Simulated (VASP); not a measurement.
# HfRu (Pm-3m) in VASP: relaxation of cell and atoms with r2SCAN

Aim: the relaxation of cell and atoms of HfRu with r2SCAN.

Everything below comes from runs of VASP 6.6.1. Logs are shortened: lines on timing, memory, paths and dates and some standing lists are left out, and cuts for length are marked.

**1. The cell of the first run**

It takes space group Pm-3m (No. 221, cubic). Conventional cell: a = 3.225 Å, b = 3.225 Å, c = 3.225 Å, α = 90.00°, β = 90.00°, γ = 90.00°. Hf (site symmetry m-3m) has 8 Ru at 2.79 Å and 6 Hf at 3.23 Å within 3.7 Å. Ru (site symmetry m-3m) has 8 Hf at 2.79 Å and 6 Ru at 3.23 Å within 3.7 Å.

**2. Relaxation of cell and atoms, r2SCAN**

Contents of POSCAR:

```
HfRu
1.0
    3.2250000000      0.0000000000      0.0000000000
    0.0000000000      3.2250000000      0.0000000000
    0.0000000000      0.0000000000      3.2250000000
Hf Ru
1 1
Direct
    0.0000000000      0.0000000000      0.0000000000
    0.5000000000      0.5000000000      0.5000000000
```

Contents of INCAR.step1:

```
ALGO = Normal ; EDIFF = 1E-4
ENCUT = 600 ; GGA = PE
ISMEAR = 0 ; LASPH = T
LCHARG = F ; LREAL = F
LWAVE = T ; NELM = 100
PREC = Accurate ; SIGMA = 0.1
```

Contents of INCAR.step2:

```
ALGO = Normal ; EDIFF = 1E-6
EDIFFG = -0.005 ; ENCUT = 600
IBRION = 2 ; ISIF = 3
ISMEAR = 0 ; ISTART = 1
LASPH = T ; LCHARG = F
LMIXTAU = T ; LREAL = F
LWAVE = F ; METAGGA = R2SCAN
NELM = 100 ; NSW = 100
PREC = Accurate ; SIGMA = 0.1
```

Contents of KPOINTS:

```
k-points
0
Gamma
  14 14 14
```

Potentials or basis: VASP PAW PBE potentials, release 64 (Hf_pv, Ru_pv).

The run is started by

```sh
> cat potpaw_PBE.64/Hf_pv/POTCAR potpaw_PBE.64/Ru_pv/POTCAR > POTCAR
> cp INCAR.step1 INCAR
> mpirun -np 1 vasp_std > vasp.out
> cp INCAR.step2 INCAR
> mpirun -np 1 vasp_std > vasp.out
```

OUTCAR:

```text
EDIFF = 1E-6
   EDIFFG = -0.005
   ENCUT = 600
   IBRION = 2
   ISIF = 3
   ISMEAR = 0
   ISTART = 1
   LASPH = T
   LREAL = F
   METAGGA = R2SCAN
   NELM = 100
   NSW = 100
   PREC = Accurate

 ion  position               nearest neighbor table
   1  0.000  0.000  0.000-   2 2.79   2 2.79   2 2.79   2 2.79   2 2.79   2 2.79   2 2.79   2 2.79

   2  0.500  0.500  0.500-   1 2.79   1 2.79   1 2.79   1 2.79   1 2.79   1 2.79   1 2.79   1 2.79

  LATTYP: Found a simple cubic cell.
 ALAT       =     3.2250000000

  Lattice vectors:

 A1 = (   3.2250000000,   0.0000000000,   0.0000000000)
 A2 = (   0.0000000000,   3.2250000000,   0.0000000000)
 A3 = (   0.0000000000,   0.0000000000,   3.2250000000)

Analysis of symmetry for initial positions (statically):
=====================================================================
 Subroutine PRICEL returns:
 Original cell was already a primitive cell.

 Routine SETGRP: Setting up the symmetry group for a
 simple cubic supercell.

 Subroutine GETGRP returns: Found 48 space group operations
 (whereof 48 operations were pure point group operations)
 out of a pool of 48 trial point group operations.

The static configuration has the point symmetry O_h .

Analysis of symmetry for dynamics (positions and initial velocities):
=====================================================================
 Subroutine PRICEL returns:
 Original cell was already a primitive cell.

 Routine SETGRP: Setting up the symmetry group for a
 simple cubic supercell.

 Subroutine GETGRP returns: Found 48 space group operations
 (whereof 48 operations were pure point group operations)
 out of a pool of 48 trial point group operations.

The dynamic configuration has the point symmetry O_h .

 Subroutine INISYM returns: Found 48 space group operations
 (whereof 48 operations are pure point group operations),
 and found     1 'primitive' translations

----------------------------------------------------------------------------------------

                                     Primitive cell

  volume of cell :      33.5420

  direct lattice vectors                    reciprocal lattice vectors
     3.225000000  0.000000000  0.000000000     0.310077519  0.000000000  0.000000000
     0.000000000  3.225000000  0.000000000     0.000000000  0.310077519  0.000000000
     0.000000000  0.000000000  3.225000000     0.000000000  0.000000000  0.310077519

  length of vectors
     3.225000000  3.225000000  3.225000000     0.310077519  0.310077519  0.310077519

  position of ions in fractional coordinates (direct lattice)
     0.000000000  0.000000000  0.000000000
     0.500000000  0.500000000  0.500000000

  ion indices of the primitive-cell ions
   primitive index   ion index
                 1           1
                 2           2

----------------------------------------------------------------------------------------

 KPOINTS: k-points

Automatic generation of k-mesh.
 Grid dimensions read from file:
 generate k-points for:   14   14   14

 Generating k-lattice:

  Cartesian coordinates                     Fractional coordinates (reciprocal lattice)
     0.022148394  0.000000000  0.000000000     0.071428571  0.000000000  0.000000000
     0.000000000  0.022148394  0.000000000     0.000000000  0.071428571  0.000000000
     0.000000000  0.000000000  0.022148394     0.000000000  0.000000000  0.071428571

  Length of vectors
     0.022148394  0.022148394  0.022148394

  Shift w.r.t. Gamma in fractional coordinates (k-lattice)
     0.000000000  0.000000000  0.000000000

 Subroutine IBZKPT returns following result:
 ===========================================

 Found    120 irreducible k-points:

 Following reciprocal coordinates:
            Coordinates               Weight
  0.000000  0.000000  0.000000      1.000000
  0.071429  0.000000  0.000000      6.000000
  0.142857  0.000000  0.000000      6.000000
  0.214286  0.000000  0.000000      6.000000
  0.285714  0.000000  0.000000      6.000000
  0.357143  0.000000  0.000000      6.000000
[... 16 lines left out ...]
  0.285714  0.214286  0.000000     24.000000
  0.357143  0.214286  0.000000     24.000000
 [... further k-points ...]
   k-points           NKPTS =    120   k-points in BZ     NKDIM =    120   number of bands    NBANDS=     16
   number of dos      NEDOS =    301   number of ions     NIONS =      2
   total plane-waves  NPLWV =  21952
   dimension x,y,z NGX =    28 NGY =   28 NGZ =   28
   dimension x,y,z NGXF=    56 NGYF=   56 NGZF=   56
   ions per type =               1   1
   NGX,Y,Z   is equivalent  to a cutoff of  14.43, 14.43, 14.43 a.u.
   NGXF,Y,Z  is equivalent  to a cutoff of  28.87, 28.87, 28.87 a.u.
 SYSTEM =  unknown system
   PREC   = accura    normal or accurate (medium, high low for compatibility)
   ISTART =      1    job   : 0-new  1-cont  2-samecut
   ICHARG =      0    charge: 1-file 2-atom 10-const
   ISPIN  =      1    spin polarized calculation?
   LNONCOLLINEAR =      F non collinear calculations
   LSORBIT =      F    spin-orbit coupling
   LASPH  =      T    aspherical Exc in radial PAW
   ENCUT  =  600.0 eV  44.10 Ry    6.64 a.u.   6.44  6.44  6.44*2*pi/ulx,y,z
   NELM   =    100;   NELMIN=  2; NELMDL=  0     # of ELM steps
   EDIFF  = 0.1E-05   stopping-criterion for ELM
   LREAL  =      F    real-space projection
   EDIFFG = -.5E-02   stopping-criterion for IOM
   NSW    =    100    number of steps for IOM
   IBRION =      2    ionic relax: 0-MD 1-quasi-New 2-CG
   NFREE  =      1    steps in history (QN), initial steepest desc. (CG)
   ISIF   =      3    stress and relaxation
   ISYM   =      2    0-nonsym 1-usesym 2-fastsym
   POTIM  = 0.5000    time-step for ionic-motion
   TEBEG  =    0.0;   TEEND  =   0.0 temperature during run
   PSTRESS=    0.0 pullay stress
   NELECT =      24.0000    total number of electrons
   NUPDOWN=      -1.0000    fix difference up-down
   EMIN   =  10.00;   EMAX   =-10.00  energy-range for DOS
   EFERMI =   0.00;   METHOD = LEGACY
   ISMEAR =     0;   SIGMA  =   0.10  broadening in eV -4-tet -1-fermi 0-gaus
   EFERMI_NEDOS =   21; number of points for ismear=-14 and -15
   IALGO  =     38    algorithm
   IMIX   =      4    mixing-type and parameters
     AMIX     =   0.40;   BMIX     =  1.00
     AMIX_MAG =   1.60;   BMIX_MAG =  1.00
  volume/ion in A,a.u.               =      16.77       113.18
  Fermi-wavevector in a.u.,A,eV,Ry     =   1.464251  2.767033 29.171312  2.144031
  Thomas-Fermi vector in A             =   2.580249
   LORBIT       =      0    0 simple, 1 ext, 2 COOP (PROOUT), +10 PAW based schemes
   METAGGA = R2SCAN    functional components
   LHFCALC =     F    Hartree Fock is set to
   AEXX    =    0.0000 exact exchange contribution
   IVDW    =     0    specifies the selected vdW correction
   LEPSILON=     F    determine dielectric tensor
   LRPA    =     F    only Hartree local field effects (RPA)
 conjugate gradient relaxation of ions
 non-spin polarized calculation
 Gauss-broadening in eV      SIGMA  =   0.10
  energy-cutoff  :      600.00
  volume of cell :       33.54
 maximum number of plane-waves:      1141
 NGX is ok and might be reduce to    28
   NGX = 13   NGY = 13   NGZ = 13

--------------------------------------- Ionic step        1  -------------------------------------------

 number of electron      24.0000004 magnetization

 Free energy of the ion-electron system (eV)
  ---------------------------------------------------
  ext. energy  EPLUGINS =         0.00000000
  ---------------------------------------------------
  free energy    TOTEN  =       -72.38281471 eV

  energy without entropy =      -72.38123469  energy(sigma->0) =      -72.38202470

------------------------ aborting loop because EDIFF is reached ----------------------------------------

  FORCE on cell =-STRESS in cart. coord.  units (eV):
  Direction    XX          YY          ZZ          XY          YZ          ZX
  --------------------------------------------------------------------------------------
  -------------------------------------------------------------------------------------
  Total        0.0230729      0.0230729      0.0230729     -0.0000000     -0.0000000      0.0000000
  in kB        1.1021056      1.1021056      1.1021056     -0.0000000     -0.0000000      0.0000000
  external PRESSURE =       1.1021056 kB  Pullay stress =       0.0000000 kB
[... 93 lines left out ...]
  energy  without entropy=      -72.3812664949  energy(sigma->0) =      -72.38204823

--------------------------------------- Ionic step        4  -------------------------------------------

 number of electron      24.0000004 magnetization

 Free energy of the ion-electron system (eV)
  ---------------------------------------------------
  ext. energy  EPLUGINS =         0.00000000
  ---------------------------------------------------
  free energy    TOTEN  =       -72.38283007 eV

  energy without entropy =      -72.38126117  energy(sigma->0) =      -72.38204562

 E-fermi :   8.6226     XC(G=0): -13.8334

 val. band max:        8.5995961627   @ k =   0.5000   0.3571   0.0000
 cond. band min:       8.6807888707   @ k =   0.5000   0.1429   0.0000
 fundamental gap:      0.0811927080
 Fermi energy:         8.6225688543

 k-point     1 :       0.0000    0.0000    0.0000
  band No.  band energies     occupation
      1     -35.4718      2.00000
      2     -35.4718      2.00000
      3     -35.4718      2.00000
      4     -23.1072      2.00000
      5     -23.1072      2.00000
      6     -23.1072      2.00000
[... 8 lines left out ...]
     15      14.5181      0.00000
     16      14.5181      0.00000
[... 420 lines left out ...]
  band No.  band energies     occupation
      1     -35.5473      2.00000
      2     -35.5022      2.00000
      3     -35.4564      2.00000
      4     -23.4188      2.00000
      5     -23.2359      2.00000
      6     -23.0858      2.00000
[... 8 lines left out ...]
     15      11.1093      0.00000
     16      11.7323      0.00000

 [... further k-points ...]
[... 5 lines left out ...]
  --------------------------------------------------------------------------------------
  -------------------------------------------------------------------------------------
  Total       -0.0036003     -0.0036003     -0.0036003      0.0000000     -0.0000000      0.0000000
  in kB       -0.1718680     -0.1718680     -0.1718680      0.0000000     -0.0000000      0.0000000
  external PRESSURE =      -0.1718680 kB  Pullay stress =       0.0000000 kB
[... 17 lines left out ...]
  FREE ENERGIE OF THE ION-ELECTRON SYSTEM (eV)
  ---------------------------------------------------
  free  energy   TOTEN  =       -72.3828300683 eV

  energy  without entropy=      -72.3812611715  energy(sigma->0) =      -72.38204562

 reached required accuracy - stopping structural energy minimisation
```

It took 6.7 min on 1 thread of AMD EPYC 9R45 (Zen 5), shared host; peak memory 0.21 GiB.

What came out:

```
Free energy                           : -72.3828 eV
Relaxed volume                        : 16.78 Å³/atom
Relaxed cell                          : a = 3.226 Å, b = 3.226 Å, c = 3.226 Å, α = 90.00°, β = 90.00°, γ = 90.00°
Space group after relaxing (to 0.1 Å) : Pm-3m (No. 221)
Energy gained by relaxing             : 0.0 meV/atom
Ionic steps                           : 4
Pressure after relaxing               : 0.0 GPa
Band gap on the k mesh                : zero (bands 12 and 13 overlap by 1.74 eV)
```

Final structure:
```
CELL_PARAMETERS angstrom
3.22564 0.00000 0.00000
0.00000 3.22564 0.00000
0.00000 0.00000 3.22564
ATOMIC_POSITIONS crystal
Hf 0.00000 0.00000 0.00000
Ru 0.50000 0.50000 0.50000
```

Caveat: the PAW data sets were made with another functional, which shifts forces and pressure a little; spin-orbit coupling is left out, which moves the levels of the heavy elements.

The gap in the log of VASP goes by the Fermi energy; the results here count the filled bands.